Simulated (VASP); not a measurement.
# Li2Ca (Fd-3m) in VASP: a series of runs

Runs on Li2Ca. Level: r2SCAN. Tasks: single point.

Program: VASP 6.6.1. These are calculated values, not measurements. Logs are shortened: lines on timing, memory, paths and dates and some standing lists are left out, and cuts for length are marked.

## (1) The cell of the first run

It takes space group Fd-3m (No. 227, cubic). Conventional cell: a = 8.382 Å, b = 8.382 Å, c = 8.382 Å, α = 90.00°, β = 90.00°, γ = 90.00°. Within 3.9 Å of Li (site symmetry -3m) lie 6 Li at 2.96 Å and 6 Ca at 3.47 Å. Ca (site symmetry -43m) has 12 Li at 3.47 Å and 4 Ca at 3.63 Å within 4.6 Å.

## (2) Single point, r2SCAN

File POSCAR:

```
Li2Ca
1.0
    0.0000000000      4.1908320708      4.1908320708
    4.1908320708      0.0000000000      4.1908320708
    4.1908320708      4.1908320708      0.0000000000
Li Ca
4 2
Direct
    0.1250000000      0.1250000000      0.1250000000
    0.6250000000      0.1250000000      0.1250000000
    0.1250000000      0.1250000000      0.6250000000
    0.1250000000      0.6250000000      0.1250000000
    0.5000000000      0.5000000000      0.5000000000
    0.7500000000      0.7500000000      0.7500000000
```

File INCAR.step1:

```
SYSTEM = Li2Ca
ALGO = Normal ; EDIFF = 1E-4
ENCUT = 520 ; GGA = PE
ISMEAR = 0 ; LASPH = .TRUE.
LCHARG = .FALSE. ; LREAL = .FALSE.
LWAVE = .TRUE. ; NBANDS = 25
NELM = 100 ; PREC = Accurate
SIGMA = 0.1
```

File INCAR.step2:

```
SYSTEM = Li2Ca
ALGO = Normal ; EDIFF = 1E-6
ENCUT = 520 ; ISIF = 2
ISMEAR = 0 ; ISTART = 1
LASPH = .TRUE. ; LCHARG = .FALSE.
LMIXTAU = .TRUE. ; LREAL = .FALSE.
LWAVE = .FALSE. ; METAGGA = R2SCAN
NBANDS = 25 ; NELM = 100
PREC = Accurate ; SIGMA = 0.1
```

File KPOINTS:

```
k-points
0
G
  8 8 8
  0 0 0
```

Potentials or basis: VASP PAW PBE potentials, release 64 (Li_sv, Ca_sv).

Launch:

```console
> cat potpaw_PBE.64/Li_sv/POTCAR potpaw_PBE.64/Ca_sv/POTCAR > POTCAR
> cp INCAR.step1 INCAR
> mpirun -np 1 vasp_std > vasp.out
> cp INCAR.step2 INCAR
> mpirun -np 1 vasp_std > vasp.out
```

OUTCAR:

```text
SYSTEM = Li2Ca
   EDIFF = 1E-6
   ENCUT = 520
   ISIF = 2
   ISMEAR = 0
   ISTART = 1
   LASPH = .TRUE.
   LREAL = .FALSE.
   METAGGA = R2SCAN
   NELM = 100
   PREC = Accurate

 ion  position               nearest neighbor table
   1  0.125  0.125  0.125-
   2  0.625  0.125  0.125-
   3  0.125  0.125  0.625-
   4  0.125  0.625  0.125-
   5  0.500  0.500  0.500-
   6  0.750  0.750  0.750-

  LATTYP: Found a face centered cubic cell.
 ALAT       =     8.3816641416

  Lattice vectors:

 A1 = (   0.0000000000,   4.1908320708,   4.1908320708)
 A2 = (   4.1908320708,   0.0000000000,   4.1908320708)
 A3 = (   4.1908320708,   4.1908320708,   0.0000000000)

Analysis of symmetry for initial positions (statically):
=====================================================================
 Subroutine PRICEL returns:
 Original cell was already a primitive cell.

 Routine SETGRP: Setting up the symmetry group for a
 face centered cubic supercell.

 Subroutine GETGRP returns: Found 48 space group operations
 (whereof 24 operations were pure point group operations)
 out of a pool of 48 trial point group operations.

The static configuration has the point symmetry T_d .
 The point group associated with its full space group is O_h .

Analysis of symmetry for dynamics (positions and initial velocities):
=====================================================================
 Subroutine PRICEL returns:
 Original cell was already a primitive cell.

 Routine SETGRP: Setting up the symmetry group for a
 face centered cubic supercell.

 Subroutine GETGRP returns: Found 48 space group operations
 (whereof 24 operations were pure point group operations)
 out of a pool of 48 trial point group operations.

The dynamic configuration has the point symmetry T_d .
 The point group associated with its full space group is O_h .

 Subroutine INISYM returns: Found 48 space group operations
 (whereof 24 operations are pure point group operations),
 and found     1 'primitive' translations

----------------------------------------------------------------------------------------

                                     Primitive cell

  volume of cell :     147.2078

  direct lattice vectors                    reciprocal lattice vectors
     0.000000000  4.190832071  4.190832071    -0.119308049  0.119308049  0.119308049
     4.190832071  0.000000000  4.190832071     0.119308049 -0.119308049  0.119308049
     4.190832071  4.190832071  0.000000000     0.119308049  0.119308049 -0.119308049

  length of vectors
     5.926731552  5.926731552  5.926731552     0.206647603  0.206647603  0.206647603

  position of ions in fractional coordinates (direct lattice)
     0.125000000  0.125000000  0.125000000
     0.625000000  0.125000000  0.125000000
     0.125000000  0.125000000  0.625000000
     0.125000000  0.625000000  0.125000000
     0.500000000  0.500000000  0.500000000
     0.750000000  0.750000000  0.750000000

  ion indices of the primitive-cell ions
   primitive index   ion index
                 1           1
                 2           2
                 3           3
                 4           4
                 5           5
                 6           6

----------------------------------------------------------------------------------------

 KPOINTS: k-points

Automatic generation of k-mesh.
 Grid dimensions read from file:
 generate k-points for:    8    8    8

 Generating k-lattice:

  Cartesian coordinates                     Fractional coordinates (reciprocal lattice)
    -0.014913506  0.014913506  0.014913506     0.125000000  0.000000000  0.000000000
     0.014913506 -0.014913506  0.014913506     0.000000000  0.125000000  0.000000000
     0.014913506  0.014913506 -0.014913506     0.000000000  0.000000000  0.125000000

  Length of vectors
     0.025830950  0.025830950  0.025830950

  Shift w.r.t. Gamma in fractional coordinates (k-lattice)
     0.000000000  0.000000000  0.000000000

 Subroutine IBZKPT returns following result:
 ===========================================

 Found     29 irreducible k-points:

 Following reciprocal coordinates:
            Coordinates               Weight
  0.000000  0.000000  0.000000      1.000000
  0.125000  0.000000  0.000000      8.000000
  0.250000  0.000000  0.000000      8.000000
  0.375000  0.000000  0.000000      8.000000
  0.500000  0.000000  0.000000      4.000000
  0.125000  0.125000  0.000000      6.000000
[... 16 lines left out ...]
  0.500000  0.250000  0.125000     48.000000
 -0.375000  0.250000  0.125000     24.000000
 [... further k-points ...]
   k-points           NKPTS =     29   k-points in BZ     NKDIM =     29   number of bands    NBANDS=     25
   number of dos      NEDOS =    301   number of ions     NIONS =      6
   total plane-waves  NPLWV = 110592
   dimension x,y,z NGX =    48 NGY =   48 NGZ =   48
   dimension x,y,z NGXF=    96 NGYF=   96 NGZF=   96
   ions per type =               4   2
   NGX,Y,Z   is equivalent  to a cutoff of  13.46, 13.46, 13.46 a.u.
   NGXF,Y,Z  is equivalent  to a cutoff of  26.93, 26.93, 26.93 a.u.
 SYSTEM =  Li2Ca
   PREC   = accura    normal or accurate (medium, high low for compatibility)
   ISTART =      1    job   : 0-new  1-cont  2-samecut
   ICHARG =      0    charge: 1-file 2-atom 10-const
   ISPIN  =      1    spin polarized calculation?
   LNONCOLLINEAR =      F non collinear calculations
   LSORBIT =      F    spin-orbit coupling
   LASPH  =      T    aspherical Exc in radial PAW
   ENCUT  =  520.0 eV  38.22 Ry    6.18 a.u.  11.02 11.02 11.02*2*pi/ulx,y,z
   NELM   =    100;   NELMIN=  2; NELMDL=  0     # of ELM steps
   EDIFF  = 0.1E-05   stopping-criterion for ELM
   LREAL  =      F    real-space projection
   EDIFFG = 0.1E-04   stopping-criterion for IOM
   NSW    =      0    number of steps for IOM
   IBRION =     -1    ionic relax: 0-MD 1-quasi-New 2-CG
   NFREE  =      0    steps in history (QN), initial steepest desc. (CG)
   ISIF   =      2    stress and relaxation
   ISYM   =      2    0-nonsym 1-usesym 2-fastsym
   POTIM  = 0.5000    time-step for ionic-motion
   TEBEG  =    0.0;   TEEND  =   0.0 temperature during run
   PSTRESS=    0.0 pullay stress
   NELECT =      32.0000    total number of electrons
   NUPDOWN=      -1.0000    fix difference up-down
   EMIN   =  10.00;   EMAX   =-10.00  energy-range for DOS
   EFERMI =   0.00;   METHOD = LEGACY
   ISMEAR =     0;   SIGMA  =   0.10  broadening in eV -4-tet -1-fermi 0-gaus
   EFERMI_NEDOS =   21; number of points for ismear=-14 and -15
   IALGO  =     38    algorithm
   IMIX   =      4    mixing-type and parameters
     AMIX     =   0.40;   BMIX     =  1.00
     AMIX_MAG =   1.60;   BMIX_MAG =  1.00
  volume/ion in A,a.u.               =      24.53       165.57
  Fermi-wavevector in a.u.,A,eV,Ry     =   0.984346  1.860145 13.183196  0.968938
  Thomas-Fermi vector in A             =   2.115572
   LORBIT       =      0    0 simple, 1 ext, 2 COOP (PROOUT), +10 PAW based schemes
   METAGGA = R2SCAN    functional components
   LHFCALC =     F    Hartree Fock is set to
   AEXX    =    0.0000 exact exchange contribution
   IVDW    =     0    specifies the selected vdW correction
   LEPSILON=     F    determine dielectric tensor
   LRPA    =     F    only Hartree local field effects (RPA)
 non-spin polarized calculation
 Gauss-broadening in eV      SIGMA  =   0.10
  energy-cutoff  :      520.00
  volume of cell :      147.21
 maximum number of plane-waves:      3996
 NGX is ok and might be reduce to    48
   NGX = 21   NGY = 21   NGZ = 21

 number of electron      32.0000014 magnetization

 Free energy of the ion-electron system (eV)
  ---------------------------------------------------
  ext. energy  EPLUGINS =         0.00000000
  ---------------------------------------------------
  free energy    TOTEN  =       -23.52626887 eV

  energy without entropy =      -23.50822463  energy(sigma->0) =      -23.51724675

 E-fermi :   1.8184     XC(G=0):  -8.1996

 val. band max:        1.7861773501   @ k =   0.5000   0.1250   0.0000
 cond. band min:       1.8276171771   @ k =  -0.2500   0.2500   0.0000
 fundamental gap:      0.0414398270
 Fermi energy:         1.8183685678

 k-point     1 :       0.0000    0.0000    0.0000
  band No.  band energies     occupation
      1     -45.9865      2.00000
      2     -45.9677      2.00000
      3     -45.9677      2.00000
      4     -45.9677      2.00000
      5     -41.8266      2.00000
      6     -41.8018      2.00000
[... 17 lines left out ...]
     24       5.9939      0.00000
     25       5.9939      0.00000

 k-point     2 :       0.1250    0.0000    0.0000
  band No.  band energies     occupation
      1     -45.9860      2.00000
      2     -45.9683      2.00000
      3     -45.9678      2.00000
      4     -45.9677      2.00000
      5     -41.8259      2.00000
      6     -41.8025      2.00000
[... 17 lines left out ...]
     24       5.9480      0.00000
     25       6.1004      0.00000

 k-point     3 :       0.2500    0.0000    0.0000
  band No.  band energies     occupation
      1     -45.9845      2.00000
      2     -45.9697      2.00000
      3     -45.9678      2.00000
      4     -45.9678      2.00000
      5     -41.8240      2.00000
      6     -41.8043      2.00000
[... 552 lines left out ...]
 k-point    23 :       0.5000    0.2500    0.1250
  band No.  band energies     occupation
      1     -45.9814      2.00000
      2     -45.9728      2.00000
      3     -45.9678      2.00000
      4     -45.9678      2.00000
      5     -41.8199      2.00000
      6     -41.8084      2.00000
[... 17 lines left out ...]
     24       5.3462      0.00000
     25       5.6450      0.00000

 k-point    24 :      -0.3750    0.2500    0.1250
  band No.  band energies     occupation
      1     -45.9804      2.00000
      2     -45.9738      2.00000
      3     -45.9678      2.00000
      4     -45.9678      2.00000
      5     -41.8186      2.00000
      6     -41.8098      2.00000
[... 17 lines left out ...]
     24       5.0589      0.00000
     25       5.6722      0.00000

 [... further k-points ...]

------------------------ aborting loop because EDIFF is reached ----------------------------------------

  FORCE on cell =-STRESS in cart. coord.  units (eV):
  Direction    XX          YY          ZZ          XY          YZ          ZX
  --------------------------------------------------------------------------------------
  -------------------------------------------------------------------------------------
  Total        2.8145547      2.8145547      2.8145547     -0.0000000     -0.0000000      0.0000000
  in kB       30.6329985     30.6329985     30.6329985     -0.0000000     -0.0000000      0.0000000
  external PRESSURE =      30.6329985 kB  Pullay stress =       0.0000000 kB

 VOLUME and BASIS-vectors are now :
 -----------------------------------------------------------------------------
  energy-cutoff  :      520.00
  volume of cell :      147.21
      direct lattice vectors                 reciprocal lattice vectors
     0.000000000  4.190832071  4.190832071    -0.119308049  0.119308049  0.119308049
     4.190832071  0.000000000  4.190832071     0.119308049 -0.119308049  0.119308049
     4.190832071  4.190832071  0.000000000     0.119308049  0.119308049 -0.119308049

 POSITION                                       TOTAL-FORCE (eV/Angst)
 -----------------------------------------------------------------------------------
      1.04771      1.04771      1.04771        -0.000000     -0.000000     -0.000000
      1.04771      3.14312      3.14312        -0.000000     -0.000000     -0.000000
      3.14312      3.14312      1.04771        -0.000000     -0.000000     -0.000000
      3.14312      1.04771      3.14312        -0.000000     -0.000000     -0.000000
      4.19083      4.19083      4.19083         0.000000      0.000000      0.000000
      6.28625      6.28625      6.28625        -0.000000     -0.000000     -0.000000
 -----------------------------------------------------------------------------------
    total drift:                               -0.000000      0.000000      0.000000

  FREE ENERGIE OF THE ION-ELECTRON SYSTEM (eV)
  ---------------------------------------------------
  free  energy   TOTEN  =       -23.5262688719 eV

  energy  without entropy=      -23.5082246257  energy(sigma->0) =      -23.51724675
```

It took 17 min on 1 thread of Oxide Virtual Turin-like, shared host; peak memory 0.38 GiB.

What came out:

```yaml
Free_energy: -23.5263 eV
Band_gap_on_the_k_mesh: zero (bands 16 and 17 overlap by 0.66 eV)
```

Levels at points of the mesh, in eV from the Fermi level:
| k point | band 14 | band 15 | band 16 | band 17 | band 18 | band 19 |
| --- | --- | --- | --- | --- | --- | --- |
| (0.00, 0.00, 0.00) | 0.15 | 0.15 | 0.15 | 0.50 | 0.50 | 0.54 |
| (0.50, 0.00, 0.00) | -2.57 | 0.10 | 0.10 | 0.40 | 0.53 | 0.53 |
| (0.50, 0.50, 0.00) | -2.31 | -0.84 | -0.84 | -0.35 | -0.35 | 2.02 |

Caveat: the cutoff is under 1.25 times the usual one of these potentials, so pressure, stress and relaxed cells hold a basis-set (Pulay) error; the PAW data sets were made with another functional, which shifts forces and pressure a little.

## (3) Single point, r2SCAN

This run uses another cell than the first one, of 39.86 Å³/atom.

Edit POSCAR of step 2 so:

```diff
@@ -2,5 +2,5 @@
 1.0
-    0.0000000000      4.1908320708      4.1908320708
-    4.1908320708      0.0000000000      4.1908320708
-    4.1908320708      4.1908320708      0.0000000000
+    0.0000000000      4.9267318801      4.9267318801
+    4.9267318801      0.0000000000      4.9267318801
+    4.9267318801      4.9267318801      0.0000000000
 Li Ca
```

File INCAR.step1:

```
  PREC = Accurate
  ENCUT = 520
  ISMEAR = 0
  SIGMA = 0.1
  LREAL = False
  LASPH = True
  NELM = 80
  NBANDS = 25
  GGA = PE
  ALGO = Normal
  EDIFF = 1E-4
  LWAVE = True
  LCHARG = False
```

File INCAR.step2:

```
  PREC = Accurate
  ENCUT = 520
  EDIFF = 1E-7
  ISMEAR = 0
  SIGMA = 0.1
  LREAL = False
  LASPH = True
  NELM = 80
  ALGO = Normal
  ISIF = 2
  LWAVE = False
  LCHARG = False
  METAGGA = R2SCAN
  LMIXTAU = True
  NBANDS = 25
  ISTART = 1
```

File KPOINTS:

```
regular mesh
0
Gamma
  8 8 8
```

Potentials or basis: VASP PAW PBE potentials, release 64 (Li_sv, Ca_sv).

Launch:

```console
> cat potpaw_PBE.64/Li_sv/POTCAR potpaw_PBE.64/Ca_sv/POTCAR > POTCAR
> cp INCAR.step1 INCAR
> mpirun -np 1 vasp_std > vasp.out
> cp INCAR.step2 INCAR
> mpirun -np 1 vasp_std > vasp.out
```

It took 24 min on 1 thread of Oxide Virtual Turin-like, shared host; peak memory 0.47 GiB.

The run converged. Its results:

| Item | Value |
| --- | --- |
| Free energy | -22.9452 eV |
| Band gap on the k mesh | zero (bands 16 and 17 overlap by 0.84 eV) |

Levels at points of the mesh, in eV from the Fermi level:
| k point | band 12 | band 13 | band 14 | band 15 | band 16 | band 17 | band 18 | band 19 | band 20 | band 21 |
| --- | --- | --- | --- | --- | --- | --- | --- | --- | --- | --- |
| (0.00, 0.00, 0.00) | -24.76 | -3.51 | 0.27 | 0.27 | 0.27 | 0.51 | 0.73 | 0.73 | 0.78 | 0.79 |
| (0.50, 0.00, 0.00) | -24.76 | -2.48 | -2.17 | 0.25 | 0.25 | 0.34 | 0.34 | 0.35 | 0.77 | 1.37 |
| (0.50, 0.50, 0.00) | -24.76 | -1.95 | -1.95 | -0.65 | -0.65 | -0.43 | -0.43 | 1.66 | 1.66 | 1.84 |

Caveat: the cutoff is under 1.25 times the usual one of these potentials, so pressure, stress and relaxed cells hold a basis-set (Pulay) error; the PAW data sets were made with another functional, which shifts forces and pressure a little.

The gap in the log of VASP goes by the Fermi energy; the results here count the filled bands.